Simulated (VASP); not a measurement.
# YHg (P1) in VASP: further runs, part 2 of 2

VASP 6.6.1.

**3. Single point, r2SCAN**

This run uses another cell than the first one, of 24.45 Å³/atom, 1.005 times its volume.

Input file POSCAR:

```
YHg
1.0
    3.6295600000      0.0154400000     -0.0156200000
    0.0154400000      3.6201700000     -0.0271500000
   -0.0156200000     -0.0271500000      3.7223900000
Y Hg
1 1
Direct
    0.5248700000      0.4935900000      0.5053000000
    0.9934500000      0.0153200000      0.0040200000
```

Input file INCAR.step1:

```
SYSTEM = YHg
PREC = Accurate ; ENCUT = 520
ISMEAR = -1 ; SIGMA = 0.05
LREAL = .FALSE. ; LASPH = .TRUE.
NELM = 80 ; NBANDS = 18
GGA = PE ; ALGO = Normal
EDIFF = 1E-4 ; LWAVE = .TRUE.
LCHARG = .FALSE.
```

Input file INCAR.step2:

```
SYSTEM = YHg
PREC = Accurate ; ENCUT = 520
EDIFF = 1E-7 ; ISMEAR = -1
SIGMA = 0.05 ; LREAL = .FALSE.
LASPH = .TRUE. ; NELM = 80
ALGO = Normal ; ISIF = 2
LWAVE = .FALSE. ; LCHARG = .FALSE.
METAGGA = R2SCAN ; LMIXTAU = .TRUE.
NBANDS = 18 ; ISTART = 1
```

Input file KPOINTS:

```
Automatic mesh
0
G
  6 6 5
  0 0 0
```

Potentials or basis: VASP PAW PBE potentials, release 64 (Y_sv, Hg).

Launch:

```console
cat potpaw_PBE.64/Y_sv/POTCAR potpaw_PBE.64/Hg/POTCAR > POTCAR
cp INCAR.step1 INCAR
mpirun -np 1 vasp_std > vasp.out
cp INCAR.step2 INCAR
mpirun -np 1 vasp_std > vasp.out
```

OUTCAR:

```text
SYSTEM = YHg
   PREC = Accurate
   ENCUT = 520
   EDIFF = 1E-7
   ISMEAR = -1
   LREAL = .FALSE.
   LASPH = .TRUE.
   NELM = 80
   ISIF = 2
   METAGGA = R2SCAN
   ISTART = 1

 ion  position               nearest neighbor table
   1  0.525  0.494  0.505-   2 3.05   2 3.05   2 3.13   2 3.18   2 3.19   2 3.22   2 3.26   2 3.28

   2  0.993  0.015  0.004-   1 3.05   1 3.05   1 3.13   1 3.18   1 3.19   1 3.22   1 3.26   1 3.28

  LATTYP: Found a triclinic cell.
 ALAT       =     5.2212900610
 B/A-ratio  =     0.6951589374
 C/A-ratio  =     0.9871286338
 COS(alpha) =     0.0001548446
 COS(beta)  =     0.5076172382
 COS(gamma) =     0.7012406551

  Lattice vectors:

 A1 = (   3.6451800000,   0.0425900000,  -3.7380100000)
 A2 = (   3.6295600000,   0.0154400000,  -0.0156200000)
 A3 = (   0.0001800000,  -3.5930200000,  -3.6952400000)

Analysis of symmetry for initial positions (statically):
=====================================================================
 Subroutine PRICEL returns:
 Original cell was already a primitive cell.

 Routine SETGRP: Setting up the symmetry group for a
 triclinic supercell.

 Subroutine GETGRP returns: Found  1 space group operations
 (whereof  1 operations were pure point group operations)
 out of a pool of  2 trial point group operations.

The static configuration has the point symmetry C_1 .

Analysis of symmetry for dynamics (positions and initial velocities):
=====================================================================
 Subroutine PRICEL returns:
 Original cell was already a primitive cell.

 Routine SETGRP: Setting up the symmetry group for a
 triclinic supercell.

 Subroutine GETGRP returns: Found  1 space group operations
 (whereof  1 operations were pure point group operations)
 out of a pool of  2 trial point group operations.

The dynamic configuration has the point symmetry C_1 .

 Subroutine INISYM returns: Found  1 space group operations
 (whereof  1 operations are pure point group operations),
 and found     1 'primitive' translations

----------------------------------------------------------------------------------------

                                     Primitive cell

  volume of cell :      48.9064

  direct lattice vectors                    reciprocal lattice vectors
     3.629560000  0.015440000 -0.015620000     0.275525391 -0.001166507  0.001147659
     0.015440000  3.620170000 -0.027150000    -0.001166507  0.276250171  0.002009991
    -0.015620000 -0.027150000  3.722390000     0.001147659  0.002009991  0.268664083

  length of vectors
     3.629626451  3.620304731  3.722521782     0.275530250  0.276259946  0.268674053

  position of ions in fractional coordinates (direct lattice)
     0.524870000  0.493590000  0.505300000
     0.993450000  0.015320000  0.004020000

  ion indices of the primitive-cell ions
   primitive index   ion index
                 1           1
                 2           2

----------------------------------------------------------------------------------------

 KPOINTS: Automatic mesh

Automatic generation of k-mesh.
 Grid dimensions read from file:
 generate k-points for:    6    6    5

 Generating k-lattice:

  Cartesian coordinates                     Fractional coordinates (reciprocal lattice)
     0.045920898 -0.000194418  0.000191277     0.166666667  0.000000000  0.000000000
    -0.000194418  0.046041695  0.000334999     0.000000000  0.166666667  0.000000000
     0.000229532  0.000401998  0.053732817     0.000000000  0.000000000  0.200000000

  Length of vectors
     0.045921708  0.046043324  0.053734811

  Shift w.r.t. Gamma in fractional coordinates (k-lattice)
     0.000000000  0.000000000  0.000000000

 Subroutine IBZKPT returns following result:
 ===========================================

 Found     92 irreducible k-points:

 Following reciprocal coordinates:
            Coordinates               Weight
  0.000000  0.000000  0.000000      1.000000
  0.166667  0.000000  0.000000      2.000000
  0.333333  0.000000  0.000000      2.000000
  0.500000  0.000000  0.000000      1.000000
 -0.000000  0.166667  0.000000      2.000000
  0.166667  0.166667  0.000000      2.000000
[... 16 lines left out ...]
  0.333333  0.000000  0.200000      2.000000
  0.500000  0.000000  0.200000      2.000000
 [... further k-points ...]
   k-points           NKPTS =     92   k-points in BZ     NKDIM =     92   number of bands    NBANDS=     18
   number of dos      NEDOS =    301   number of ions     NIONS =      2
   total plane-waves  NPLWV =  21952
   dimension x,y,z NGX =    28 NGY =   28 NGZ =   28
   dimension x,y,z NGXF=    56 NGYF=   56 NGZF=   56
   ions per type =               1   1
   NGX,Y,Z   is equivalent  to a cutoff of  12.82, 12.86, 12.50 a.u.
   NGXF,Y,Z  is equivalent  to a cutoff of  25.65, 25.72, 25.01 a.u.
 SYSTEM =  YHg
   PREC   = accura    normal or accurate (medium, high low for compatibility)
   ISTART =      1    job   : 0-new  1-cont  2-samecut
   ICHARG =      0    charge: 1-file 2-atom 10-const
   ISPIN  =      1    spin polarized calculation?
   LNONCOLLINEAR =      F non collinear calculations
   LSORBIT =      F    spin-orbit coupling
   LASPH  =      T    aspherical Exc in radial PAW
   ENCUT  =  520.0 eV  38.22 Ry    6.18 a.u.   6.75  6.73  6.92*2*pi/ulx,y,z
   NELM   =     80;   NELMIN=  2; NELMDL=  0     # of ELM steps
   EDIFF  = 0.1E-06   stopping-criterion for ELM
   LREAL  =      F    real-space projection
   EDIFFG = 0.1E-05   stopping-criterion for IOM
   NSW    =      0    number of steps for IOM
   IBRION =     -1    ionic relax: 0-MD 1-quasi-New 2-CG
   NFREE  =      0    steps in history (QN), initial steepest desc. (CG)
   ISIF   =      2    stress and relaxation
   ISYM   =      2    0-nonsym 1-usesym 2-fastsym
   POTIM  = 0.5000    time-step for ionic-motion
   TEBEG  =    0.0;   TEEND  =   0.0 temperature during run
   PSTRESS=    0.0 pullay stress
   NELECT =      23.0000    total number of electrons
   NUPDOWN=      -1.0000    fix difference up-down
   EMIN   =  10.00;   EMAX   =-10.00  energy-range for DOS
   EFERMI =   0.00;   METHOD = LEGACY
   ISMEAR =    -1;   SIGMA  =   0.05  broadening in eV -4-tet -1-fermi 0-gaus
   EFERMI_NEDOS =   21; number of points for ismear=-14 and -15
   IALGO  =     38    algorithm
   IMIX   =      4    mixing-type and parameters
     AMIX     =   0.40;   BMIX     =  1.00
     AMIX_MAG =   1.60;   BMIX_MAG =  1.00
  volume/ion in A,a.u.               =      24.45       165.02
  Fermi-wavevector in a.u.,A,eV,Ry     =   1.273099  2.405809 22.052077  1.620782
  Thomas-Fermi vector in A             =   2.405941
   LORBIT       =      0    0 simple, 1 ext, 2 COOP (PROOUT), +10 PAW based schemes
   METAGGA = R2SCAN    functional components
   LHFCALC =     F    Hartree Fock is set to
   AEXX    =    0.0000 exact exchange contribution
   IVDW    =     0    specifies the selected vdW correction
   LEPSILON=     F    determine dielectric tensor
   LRPA    =     F    only Hartree local field effects (RPA)
 non-spin polarized calculation
  energy-cutoff  :      520.00
  volume of cell :       48.91
 maximum number of plane-waves:      1344
   NGX = 13   NGY = 13   NGZ = 13

 number of electron      23.0000001 magnetization

 Free energy of the ion-electron system (eV)
  ---------------------------------------------------
  ext. energy  EPLUGINS =         0.00000000
  ---------------------------------------------------
  free energy    TOTEN  =       -70.80211554 eV

  energy without entropy =      -70.78291623  energy(sigma->0) =      -70.79251589

 E-fermi :   4.2943     XC(G=0): -11.4820

 val. band max:        4.2942275254   @ k =   0.1667   0.3333   0.2000
 cond. band min:       4.2991031218   @ k =  -0.0000   0.1667   0.0000
 fundamental gap:      0.0048755964
 Fermi energy:         4.2943467729

 k-point     1 :       0.0000    0.0000    0.0000
  band No.  band energies     occupation
      1     -40.5400      2.00000
      2     -19.7727      2.00000
      3     -19.7605      2.00000
      4     -19.7512      2.00000
      5      -4.3406      2.00000
      6      -4.1137      2.00000
[... 10 lines left out ...]
     17       9.1470      0.00000
     18       9.1733      0.00000
[... 463 lines left out ...]
 k-point    24 :       0.5000    0.0000    0.2000
  band No.  band energies     occupation
      1     -40.5147      2.00000
      2     -20.0416      2.00000
      3     -19.8251      2.00000
      4     -19.7263      2.00000
      5      -3.9264      2.00000
      6      -3.7990      2.00000
[... 10 lines left out ...]
     17      11.6150      0.00000
     18      12.7803      0.00000

 [... further k-points ...]

------------------------ aborting loop because EDIFF is reached ----------------------------------------

  FORCE on cell =-STRESS in cart. coord.  units (eV):
  Direction    XX          YY          ZZ          XY          YZ          ZX
  --------------------------------------------------------------------------------------
  -------------------------------------------------------------------------------------
  Total        1.0165465      1.0743879      1.1637951     -0.2140976      0.1678182      0.0909662
  in kB       33.3021574     35.1970484     38.1260355     -7.0138585      5.4977387      2.9800605
  external PRESSURE =      35.5417471 kB  Pullay stress =       0.0000000 kB

 VOLUME and BASIS-vectors are now :
 -----------------------------------------------------------------------------
  energy-cutoff  :      520.00
  volume of cell :       48.91
      direct lattice vectors                 reciprocal lattice vectors
     3.629560000  0.015440000 -0.015620000     0.275525391 -0.001166507  0.001147659
     0.015440000  3.620170000 -0.027150000    -0.001166507  0.276250171  0.002009991
    -0.015620000 -0.027150000  3.722390000     0.001147659  0.002009991  0.268664083

 POSITION                                       TOTAL-FORCE (eV/Angst)
 -----------------------------------------------------------------------------------
      1.90478      1.78126      1.85932        -0.321250      0.234529     -0.009161
      3.60596      0.07069     -0.00097         0.321250     -0.234529      0.009161
 -----------------------------------------------------------------------------------
    total drift:                               -0.000110     -0.000082     -0.000131

  FREE ENERGIE OF THE ION-ELECTRON SYSTEM (eV)
  ---------------------------------------------------
  free  energy   TOTEN  =       -70.8021155422 eV

  energy  without entropy=      -70.7829162306  energy(sigma->0) =      -70.79251589
```

Wall time 7.1 min (1 thread of Oxide Virtual Turin-like, shared host); peak memory 0.22 GiB.

Results:

```yaml
Free_energy: -70.8021 eV
Pressure: 3.6 GPa
Largest_force: 0.398 eV/Å
```

Forces on the atoms (eV/Å):
```
Y   -0.321  0.235 -0.009
Hg   0.321 -0.235  0.009
```

Stress tensor (GPa, compression positive):
```
 3.33 -0.70  0.30
-0.70  3.52  0.55
 0.30  0.55  3.81
```

Caveat: the PAW data sets were made with another functional, which shifts forces and pressure a little; spin-orbit coupling is left out, which moves the levels of the heavy elements.

**4. Single point, r2SCAN**

This run uses another cell than the first one, of 24.45 Å³/atom, 1.005 times its volume.

Changes to POSCAR since step 3:

```diff
@@ -9,2 +9,2 @@
     0.5248700000      0.4935900000      0.5053000000
-    0.9934500000      0.0153200000      0.0040200000
+    0.9945521016      0.0153153340      0.0040245906
```

Input file INCAR.step1:

```
ALGO     = Normal         # electronic algorithm
EDIFF    = 1E-4           # SCF threshold, eV
ENCUT    = 520            # plane-wave cutoff, eV
GGA      = PE             # functional
ISMEAR   = -1             # smearing method
LASPH    = True           # aspherical terms in the spheres
LCHARG   = False          # write CHGCAR
LREAL    = False          # projectors in reciprocal space
LWAVE    = True           # write WAVECAR
NBANDS   = 18             # bands
NELM     = 100            # most SCF steps
PREC     = Accurate       # precision mode
SIGMA    = 0.05           # smearing width, eV
```

Input file INCAR.step2:

```
ALGO     = Normal         # electronic algorithm
EDIFF    = 1E-6           # SCF threshold, eV
ENCUT    = 520            # plane-wave cutoff, eV
ISIF     = 2              # what is computed and relaxed
ISMEAR   = -1             # smearing method
ISTART   = 1            
LASPH    = True           # aspherical terms in the spheres
LCHARG   = False          # write CHGCAR
LMIXTAU  = True         
LREAL    = False          # projectors in reciprocal space
LWAVE    = False          # write WAVECAR
METAGGA  = R2SCAN         # meta-GGA
NBANDS   = 18             # bands
NELM     = 100            # most SCF steps
PREC     = Accurate       # precision mode
SIGMA    = 0.05           # smearing width, eV
```

Input file KPOINTS:

```
k-points
0
Gamma
  6 6 5
```

Launch:

```console
cat potpaw_PBE.64/Y_sv/POTCAR potpaw_PBE.64/Hg/POTCAR > POTCAR
cp INCAR.step1 INCAR
mpirun -np 1 vasp_std > vasp.out
cp INCAR.step2 INCAR
mpirun -np 1 vasp_std > vasp.out
```

Run time: 7.1 min. Hardware: 1 thread of Oxide Virtual Turin-like, shared host; peak memory 0.22 GiB.

The run converged. Its results:

```yaml
Free_energy: -70.8034 eV
Pressure: 3.5 GPa
Largest_force: 0.389 eV/Å
```

Forces on the atoms (eV/Å):
```
Y   -0.311  0.233 -0.009
Hg   0.311 -0.233  0.009
```

Stress tensor (GPa, compression positive):
```
 3.31 -0.69  0.30
-0.69  3.50  0.55
 0.30  0.55  3.80
```

Levels at points of the mesh, in eV from the Fermi level:
```csv
k point,band 7,band 8,band 9,band 10,band 11,band 12,band 13,band 14,band 15,band 16
"(0.00, 0.00, 0.00)",-8.39,-7.77,-7.75,-7.69,0.27,0.37,3.96,4.04,4.10,4.30
"(0.50, 0.00, 0.00)",-7.90,-7.86,-7.69,-5.41,-3.85,0.16,0.86,1.24,3.82,5.26
"(0.00, 0.50, 0.00)",-7.90,-7.86,-7.69,-5.38,-3.84,0.16,0.86,1.21,3.82,5.29
"(0.50, 0.50, 0.00)",-8.08,-8.05,-7.27,-4.80,-0.78,-0.73,0.91,2.95,2.98,5.16
```

Caveat: the PAW data sets were made with another functional, which shifts forces and pressure a little; spin-orbit coupling is left out, which moves the levels of the heavy elements.
